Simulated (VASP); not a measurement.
Crystal: MoRu.

```
CELL_PARAMETERS angstrom
2.77741 0.00000 0.00000
-1.38871 2.40531 0.00000
0.00000 0.00000 4.46371
ATOMIC_POSITIONS crystal
Ru 0.33333 0.66667 0.50000
Mo 0.66667 0.33333 0.00000
```

The cell comes from a database or a generator and needn't be the stable form of this composition.

| Property | Result |
| --- | --- |
| Program | VASP 6.6.1 |
| Task | relaxation of cell and atoms |
| Functional | LDA |
| Potentials or basis | VASP PAW LDA potentials, release 64 (Ru_pv, Mo_sv) |
| Cutoff | 600 eV |
| k mesh | 10 × 10 × 6 |
| Occupations | fermi-dirac, width 0.05 eV |
| Spin | no spin polarisation |

At the start: pressure -15.6 GPa; volume 14.91 Å³/atom.

**Question.** Where does the relaxation end?

**Answer.** Over 9 steps the energy falls by 41.6 meV/atom and the volume is 14.10 Å³/atom (-5.5 %); space group P-6m2 (No. 187, to 0.05 Å).

Step by step:
| step | energy change (eV) | largest force (eV/Å) | pressure (GPa) | volume (Å³) |
| --- | --- | --- | --- | --- |
| 1 | 0.0000 | 0.0000 | -15.59 | 29.82 |
| 2 | 0.7467 | 0.0000 | 72.78 | 23.99 |
| 3 | -0.0828 | 0.0000 | -1.13 | 28.30 |
| 4 | -0.0832 | 0.0000 | -0.25 | 28.22 |
| 5 | -0.0832 | 0.0000 | 0.13 | 28.19 |
| 6 | -0.0832 | 0.0000 | -0.25 | 28.23 |
| 7 | -0.0832 | 0.0000 | -0.13 | 28.21 |
| 8 | -0.0832 | 0.0000 | -0.06 | 28.20 |
| 9 | -0.0832 | 0.0000 | 0.07 | 28.19 |

Final structure:
```yaml
crystal:
  lattice:
    - [2.72885, 0.00000, 0.00000]
    - [-1.36443, 2.36326, 0.00000]
    - [0.00000, 0.00000, 4.37141]
  atoms:
    - { symbol: Ru, position: [0.33333, 0.66667, 0.50000] }
    - { symbol: Mo, position: [0.66667, 0.33333, 0.00000] }
```

Time and hardware: the LDA cell relaxation behind this (2 atoms in its input) took 73 s of wall time on one MPI rank of Intel Xeon Platinum 8488C (Sapphire Rapids). The command was `mpirun -np 1 vasp_std > vasp.out`. The host was shared with other jobs.
